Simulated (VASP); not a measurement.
A run of VASP 6.6.1:

File INCAR:

```
PREC = Accurate ; ENCUT = 520
EDIFF = 1E-7 ; ISMEAR = -1
SIGMA = 0.05 ; LREAL = F
LASPH = T ; NELM = 60
ALGO = Fast ; ISIF = 2
LWAVE = F ; LCHARG = F
GGA = PE ; NBANDS = 50
```

The input KPOINTS:

```
regular mesh
0
Gamma
  5 5 5
```

Contents of POSCAR:

```
Na2ZnGe
1.0
    4.6203935432      3.7186545681      0.0000000000
    4.6203935432     -3.7186545681      0.0000000000
    0.0000000000      0.0000000000     -5.5110759113
Ge Zn Na
2 2 4
Direct
    0.7723128911      0.2276871089      0.7500000000
    0.2276871089      0.7723128911      0.2500000000
    0.5000000000      0.5000000000      0.0000000000
    0.5000000000      0.5000000000      0.5000000000
    0.3193472694      0.0322030122      0.7500000000
    0.6806527306      0.9677969878      0.2500000000
    0.0322030122      0.3193472694      0.2500000000
    0.9677969878      0.6806527306      0.7500000000
```

Potentials or basis: VASP PAW PBE potentials, release 64 (Ge_d, Zn, Na_pv).

The run is started by

```bash
$ cat potpaw_PBE.64/Ge_d/POTCAR potpaw_PBE.64/Zn/POTCAR potpaw_PBE.64/Na_pv/POTCAR > POTCAR
$ mpirun -np 1 vasp_std > vasp.out
```

Hardware: 1 thread of Intel(R) Xeon(R) Platinum 8488C (Sapphire Rapids), with other jobs on the host.

Problem. How long does it take, and how much memory?

Solution. It took 3.4 min on 1 thread of Intel(R) Xeon(R) Platinum 8488C (Sapphire Rapids), on a shared host, peak memory 0.42 GiB. Counts: scf iterations 17, k points 27.
